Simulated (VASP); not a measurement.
# SrAs2Ru2 (I4/mmm) in VASP: single point with PBEsol

Aim: the single point of SrAs2Ru2 with PBEsol.

Program: VASP 6.6.1. These are calculated values, not measurements. Logs are shortened: lines on timing, memory, paths and dates and some standing lists are left out, and cuts for length are marked.

### Step 1. The cell of the first run

It takes space group I4/mmm (No. 139, tetragonal). The conventional cell has a = 4.166 Å, b = 4.166 Å, c = 10.956 Å, α = 90.00°, β = 90.00°, γ = 90.00°. Sr (site symmetry 4/mmm) has 10 As at 3.32 to 3.95 Å and 8 Ru at 3.44 Å and 4 Sr at 4.17 Å within 4.4 Å. Within 3.4 Å of As (site symmetry 4mm) lie 4 Ru at 2.41 Å and 1 As at 3.05 Å and 4 Sr at 3.32 Å. Ru (site symmetry -4m2) has 4 As at 2.41 Å and 4 Ru at 2.95 Å within 3.2 Å.

### Step 2. Single point, PBEsol

File POSCAR:

```
SrAs2Ru2
1.0
   -2.0832136154      2.0832136154      5.4781400277
    2.0832136154     -2.0832136154      5.4781400277
    2.0832136154      2.0832136154     -5.4781400277
Sr As Ru
1 2 2
Direct
    0.0000000000      0.0000000000      0.0000000000
    0.6393077808      0.6393077808      0.0000000000
    0.3606922192      0.3606922192      0.0000000000
    0.2500000000      0.7500000000      0.5000000000
    0.7500000000      0.2500000000      0.5000000000
```

File INCAR.step1:

```
SYSTEM = SrAs2Ru2
PREC = Accurate
ENCUT = 400
EDIFF = 1E-6
ISMEAR = 0
SIGMA = 0.1
LREAL = .False.
LASPH = .True.
NELM = 120
ALGO = Normal
ISIF = 2
LWAVE = .False.
LCHARG = .True.
LMAXMIX = 4
GGA = PS
NBANDS = 32
GGA_COMPAT = .False.
NEDOS = 2001
LORBIT = 11
```

File KPOINTS.step1:

```
regular mesh
0
Gamma
  12 12 12
  0 0 0
```

File INCAR.step2:

```
SYSTEM = SrAs2Ru2
PREC = Accurate
ENCUT = 400
EDIFF = 1E-6
ISMEAR = -5
SIGMA = 0.1
LREAL = .False.
LASPH = .True.
NELM = 120
ALGO = Normal
ISIF = 2
LWAVE = .False.
LCHARG = .False.
LMAXMIX = 4
GGA = PS
LORBIT = 10
NEDOS = 2001
ICHARG = 11
GGA_COMPAT = .False.
```

File KPOINTS.step2:

```
regular mesh
0
Gamma
  18 18 18
  0 0 0
```

Potentials or basis: VASP PAW PBE potentials, release 64 (Sr_sv, As, Ru_pv).

Launch:

```console
$ cat potpaw_PBE.64/Sr_sv/POTCAR potpaw_PBE.64/As/POTCAR potpaw_PBE.64/Ru_pv/POTCAR > POTCAR
$ cp INCAR.step1 INCAR
$ cp KPOINTS.step1 KPOINTS
$ mpirun -np 1 vasp_std > vasp.out
$ cp INCAR.step2 INCAR
$ cp KPOINTS.step2 KPOINTS
$ mpirun -np 1 vasp_std > vasp.out
```

OUTCAR:

```text
SYSTEM = SrAs2Ru2
   PREC = Accurate
   ENCUT = 400
   EDIFF = 1E-6
   ISMEAR = -5
   LREAL = .False.
   LASPH = .True.
   NELM = 120
   ISIF = 2
   GGA = PS
   LORBIT = 10
   ICHARG = 11

 ion  position               nearest neighbor table
   1  0.000  0.000  0.000-   2 3.32   2 3.32   2 3.32   3 3.32   2 3.32   3 3.32   3 3.32   3 3.32
                             4 3.44   4 3.44   5 3.44   5 3.44   5 3.44   4 3.44   4 3.44   5 3.44
   2  0.639  0.639  0.000-   4 2.41   5 2.41   4 2.41   5 2.41   1 3.32   1 3.32   1 3.32   1 3.32
                             1 3.95
   3  0.361  0.361  0.000-   4 2.41   5 2.41   4 2.41   5 2.41   1 3.32   1 3.32   1 3.32   1 3.32
                             1 3.95
   4  0.250  0.750  0.500-   3 2.41   2 2.41   3 2.41   2 2.41   5 2.95   5 2.95   5 2.95   5 2.95
                             1 3.44   1 3.44   1 3.44   1 3.44
   5  0.750  0.250  0.500-   3 2.41   2 2.41   3 2.41   2 2.41   4 2.95   4 2.95   4 2.95   4 2.95
                             1 3.44   1 3.44   1 3.44   1 3.44

  LATTYP: Found a body centered tetragonal cell.
 ALAT       =     4.1664272308
 C/A-ratio  =     2.6296583256

  Lattice vectors:

 A1 = (  -2.0832136154,   2.0832136154,   5.4781400277)
 A2 = (   2.0832136154,  -2.0832136154,   5.4781400277)
 A3 = (   2.0832136154,   2.0832136154,  -5.4781400277)

Analysis of symmetry for initial positions (statically):
=====================================================================
 Subroutine PRICEL returns:
 Original cell was already a primitive cell.

 Routine SETGRP: Setting up the symmetry group for a
 body centered tetragonal supercell.

 Subroutine GETGRP returns: Found 16 space group operations
 (whereof 16 operations were pure point group operations)
 out of a pool of 16 trial point group operations.

The static configuration has the point symmetry D_4h.

Analysis of symmetry for dynamics (positions and initial velocities):
=====================================================================
 Subroutine PRICEL returns:
 Original cell was already a primitive cell.

 Routine SETGRP: Setting up the symmetry group for a
 body centered tetragonal supercell.

 Subroutine GETGRP returns: Found 16 space group operations
 (whereof 16 operations were pure point group operations)
 out of a pool of 16 trial point group operations.

The dynamic configuration has the point symmetry D_4h.

 Subroutine INISYM returns: Found 16 space group operations
 (whereof 16 operations are pure point group operations),
 and found     1 'primitive' translations

----------------------------------------------------------------------------------------

                                     Primitive cell

  volume of cell :      95.0957

  direct lattice vectors                    reciprocal lattice vectors
    -2.083213615  2.083213615  5.478140028     0.000000000  0.240013792  0.091271855
     2.083213615 -2.083213615  5.478140028     0.240013792  0.000000000  0.091271855
     2.083213615  2.083213615 -5.478140028     0.240013792  0.240013792  0.000000000

  length of vectors
     6.220094541  6.220094541  6.220094541     0.256782343  0.256782343  0.339430760

  position of ions in fractional coordinates (direct lattice)
     0.000000000  0.000000000  0.000000000
     0.639307781  0.639307781  0.000000000
     0.360692219  0.360692219  0.000000000
     0.250000000  0.750000000  0.500000000
     0.750000000  0.250000000  0.500000000

  ion indices of the primitive-cell ions
   primitive index   ion index
                 1           1
                 2           2
                 3           3
                 4           4
                 5           5

----------------------------------------------------------------------------------------

 KPOINTS: regular mesh

Automatic generation of k-mesh.
 Grid dimensions read from file:
 generate k-points for:   18   18   18

 Generating k-lattice:

  Cartesian coordinates                     Fractional coordinates (reciprocal lattice)
     0.000000000  0.013334100  0.005070659     0.055555556  0.000000000  0.000000000
     0.013334100  0.000000000  0.005070659     0.000000000  0.055555556  0.000000000
     0.013334100  0.013334100  0.000000000     0.000000000  0.000000000  0.055555556

  Length of vectors
     0.014265686  0.014265686  0.018857264

  Shift w.r.t. Gamma in fractional coordinates (k-lattice)
     0.000000000  0.000000000  0.000000000

 TETIRR: Found   7414 inequivalent tetrahedra from    34992

 Subroutine IBZKPT returns following result:
 ===========================================

 Found    480 irreducible k-points:

 Following reciprocal coordinates:
            Coordinates               Weight
  0.000000  0.000000  0.000000      1.000000
  0.055556 -0.000000  0.000000      8.000000
  0.111111 -0.000000  0.000000      8.000000
  0.166667  0.000000  0.000000      8.000000
  0.222222  0.000000  0.000000      8.000000
  0.277778  0.000000 -0.000000      8.000000
[... 16 lines left out ...]
 -0.277778  0.055556  0.000000     16.000000
 -0.222222  0.055556 -0.000000     16.000000
 [... further k-points ...]
   k-points           NKPTS =    480   k-points in BZ     NKDIM =    480   number of bands    NBANDS=     28
   number of dos      NEDOS =   2001   number of ions     NIONS =      5
   total plane-waves  NPLWV =  74088
   dimension x,y,z NGX =    42 NGY =   42 NGZ =   42
   dimension x,y,z NGXF=    84 NGYF=   84 NGZF=   84
   ions per type =               1   2   2
   NGX,Y,Z   is equivalent  to a cutoff of  11.23, 11.23, 11.23 a.u.
   NGXF,Y,Z  is equivalent  to a cutoff of  22.45, 22.45, 22.45 a.u.
 SYSTEM =  SrAs2Ru2
   PREC   = accura    normal or accurate (medium, high low for compatibility)
   ISTART =      0    job   : 0-new  1-cont  2-samecut
   ICHARG =     11    charge: 1-file 2-atom 10-const
   ISPIN  =      1    spin polarized calculation?
   LNONCOLLINEAR =      F non collinear calculations
   LSORBIT =      F    spin-orbit coupling
   LASPH  =      T    aspherical Exc in radial PAW
   ENCUT  =  400.0 eV  29.40 Ry    5.42 a.u.  10.14 10.14 10.14*2*pi/ulx,y,z
   NELM   =    120;   NELMIN=  2; NELMDL=  0     # of ELM steps
   EDIFF  = 0.1E-05   stopping-criterion for ELM
   LREAL  =      F    real-space projection
   EDIFFG = 0.1E-04   stopping-criterion for IOM
   NSW    =      0    number of steps for IOM
   IBRION =     -1    ionic relax: 0-MD 1-quasi-New 2-CG
   NFREE  =      0    steps in history (QN), initial steepest desc. (CG)
   ISIF   =      2    stress and relaxation
   ISYM   =      2    0-nonsym 1-usesym 2-fastsym
   POTIM  = 0.5000    time-step for ionic-motion
   TEBEG  =    0.0;   TEEND  =   0.0 temperature during run
   PSTRESS=    0.0 pullay stress
   NELECT =      48.0000    total number of electrons
   NUPDOWN=      -1.0000    fix difference up-down
   EMIN   =  10.00;   EMAX   =-10.00  energy-range for DOS
   EFERMI =   0.00;   METHOD = LEGACY
   ISMEAR =    -5;   SIGMA  =   0.10  broadening in eV -4-tet -1-fermi 0-gaus
   EFERMI_NEDOS =   21; number of points for ismear=-14 and -15
   IALGO  =     38    algorithm
   IMIX   =      4    mixing-type and parameters
     AMIX     =   0.40;   BMIX     =  1.00
     AMIX_MAG =   1.60;   BMIX_MAG =  1.00
  volume/ion in A,a.u.               =      19.02       128.35
  Fermi-wavevector in a.u.,A,eV,Ry     =   1.303472  2.463205 23.116828  1.699039
  Thomas-Fermi vector in A             =   2.434472
   LORBIT       =     10    0 simple, 1 ext, 2 COOP (PROOUT), +10 PAW based schemes
   GGA     = PS    functional components
   LHFCALC =     F    Hartree Fock is set to
   AEXX    =    0.0000 exact exchange contribution
   IVDW    =     0    specifies the selected vdW correction
   LEPSILON=     F    determine dielectric tensor
   LRPA    =     F    only Hartree local field effects (RPA)
 non-spin polarized calculation
 Fermi weights with tetrahedron method with Bloechl corrections
  energy-cutoff  :      400.00
  volume of cell :       95.10
 maximum number of plane-waves:      1750
 NGX is ok and might be reduce to    42

 number of electron      47.9999991 magnetization

 Free energy of the ion-electron system (eV)
  ---------------------------------------------------
  ext. energy  EPLUGINS =         0.00000000
  ---------------------------------------------------
  free energy    TOTEN  =       -35.71685114 eV

  energy without entropy =      -35.71685114  energy(sigma->0) =      -35.71685114

 E-fermi :   7.2770     XC(G=0): -11.3098

 val. band max:        7.2942237742   @ k =   0.3889   0.3889   0.0000
 cond. band min:       7.2295945922   @ k =  -0.4444   0.4444   0.1667
 fundamental gap:     -0.0646291820
 Fermi energy:         7.2770331014

 k-point     1 :       0.0000    0.0000    0.0000
  band No.  band energies     occupation
      1     -35.3032      2.00000
      2     -35.3032      2.00000
      3     -35.0879      2.00000
      4     -35.0879      2.00000
      5     -35.0157      2.00000
      6     -34.9584      2.00000
[... 20 lines left out ...]
     27       9.4168      0.00000
     28       9.9111      0.00000

 k-point     2 :       0.0556   -0.0000    0.0000
  band No.  band energies     occupation
      1     -35.3021      2.00000
      2     -35.3019      2.00000
      3     -35.0898      2.00000
      4     -35.0896      2.00000
      5     -35.0153      2.00000
      6     -34.9589      2.00000
[... 674 lines left out ...]
 k-point    24 :      -0.2222    0.0556   -0.0000
  band No.  band energies     occupation
      1     -35.2943      2.00000
      2     -35.2635      2.00000
      3     -35.1320      2.00000
      4     -35.1006      2.00000
      5     -35.0087      2.00000
      6     -34.9655      2.00000
[... 20 lines left out ...]
     27       9.0806      0.00000
     28      10.0573      0.00000

 [... further k-points ...]

------------------------ aborting loop because EDIFF is reached ----------------------------------------

  FORCE on cell =-STRESS in cart. coord.  units (eV):
  Direction    XX          YY          ZZ          XY          YZ          ZX
  --------------------------------------------------------------------------------------
  -------------------------------------------------------------------------------------
  Total        0.1107089      0.1107089      0.0595440      0.0000000      0.0000000      0.0000000
  in kB        1.8652299      1.8652299      1.0032005      0.0000000      0.0000000      0.0000000
  external PRESSURE =       1.5778867 kB  Pullay stress =       0.0000000 kB

 VOLUME and BASIS-vectors are now :
 -----------------------------------------------------------------------------
  energy-cutoff  :      400.00
  volume of cell :       95.10
      direct lattice vectors                 reciprocal lattice vectors
    -2.083213615  2.083213615  5.478140028     0.000000000  0.240013792  0.091271855
     2.083213615 -2.083213615  5.478140028     0.240013792  0.000000000  0.091271855
     2.083213615  2.083213615 -5.478140028     0.240013792  0.240013792  0.000000000

 POSITION                                       TOTAL-FORCE (eV/Angst)
 -----------------------------------------------------------------------------------
      0.00000      0.00000      0.00000         0.000000      0.000000      0.000000
      0.00000      0.00000      7.00444        -0.000000     -0.000000     -0.029428
      0.00000      0.00000      3.95184        -0.000000     -0.000000      0.029428
      2.08321      0.00000      2.73907         0.000000      0.000000      0.000000
      0.00000      2.08321      2.73907         0.000000      0.000000      0.000000
 -----------------------------------------------------------------------------------
    total drift:                                0.000000     -0.000000     -0.000000

  FREE ENERGIE OF THE ION-ELECTRON SYSTEM (eV)
  ---------------------------------------------------
  free  energy   TOTEN  =       -35.7168511354 eV

  energy  without entropy=      -35.7168511354  energy(sigma->0) =      -35.71685114

 total charge

# of ion       s       p       d       tot
------------------------------------------
    1        2.010   5.740   0.240   7.990
    2        1.210   1.539   0.112   2.861
    3        1.210   1.539   0.112   2.861
    4        0.313   6.248   6.228  12.789
    5        0.313   6.248   6.228  12.789
--------------------------------------------------
tot          5.058  21.313  12.920  39.291
```

Wall time 43 min (1 thread of Intel Xeon 8259CL, shared host); peak memory 0.93 GiB.

Results:

| Quantity | Value |
| --- | --- |
| Valence electrons inside the program's atomic spheres | Sr 7.99; As 2.86; Ru 12.79 |

Caveat: the PAW data sets were made with another functional, which shifts forces and pressure a little.
